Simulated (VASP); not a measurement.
The system is LiCuAuO2.

```
Au Cu O Li
1.0
     2.83519   -1.65590    0.00000
     2.83519    1.65590    0.00000
    -2.03778    0.00000    7.28757
Au Cu O Li
1 1 2 1
Direct
  0.98375 0.98375 0.94830
  0.53811 0.53811 0.63867
  0.87808 0.87808 0.65117
  0.08049 0.08049 0.22148
  0.42581 0.42581 0.24872
```

The cell comes from a database or a generator and needn't be the stable form of this composition.

| Property | Result |
| --- | --- |
| Program | VASP 6.6.1 |
| Task | single point |
| Functional | PBE |
| Potentials or basis | VASP PAW PBE potentials, release 64 (Au, Cu, O, Li_sv) |
| Cutoff | 520 eV |
| k mesh | 9 × 9 × 4 |
| Occupations | fermi-dirac, width 0.05 eV |
| Spin | no spin polarisation |

On this cell: largest force 0.242 eV/Å; band gap on the k mesh none (metal or under the smearing width).

The same run follows on a disturbed copy (atoms moved at random, drawn with an rms of 0.05 Å):

```
CELL_PARAMETERS angstrom
2.83519 -1.65590 0.00000
2.83519 1.65590 0.00000
-2.03778 0.00000 7.28757
ATOMIC_POSITIONS crystal
Au 0.98207 0.99035 0.95243
Cu 0.53615 0.53039 0.63521
O 0.88464 0.86994 0.64526
O 0.09356 0.07521 0.22475
Li 0.42916 0.42283 0.24460
```

Task: What changes?

Result: The energy (extrapolated to zero smearing) moves by +7.9 meV/atom; largest force 0.647 eV/Å; band gap on the k mesh none (metal or under the smearing width).

Forces on the atoms (eV/Å):
```
Au   0.017 -0.150 -0.557
Cu   0.245 -0.178  0.100
O   -0.279  0.248  0.528
O   -0.022  0.160 -0.176
Li   0.038 -0.081  0.104
```

Caveats: an odd number of electrons without spin polarisation forces a metal; a magnetic or distorted state may lie lower; the run has no spin polarisation; semilocal functionals often make such compounds metallic where correlation or magnetic order opens a gap, which also shifts bond lengths.

Run times: of two timed runs behind this (PBE single point; inputs of 5 atoms), the shorter took 87 s of wall time and the longer 2.6 min, on one MPI rank of Intel Xeon 6975P-C (Granite Rapids). Launch command: `mpirun -np 1 vasp_std > vasp.out`. The hosts were shared with other jobs.
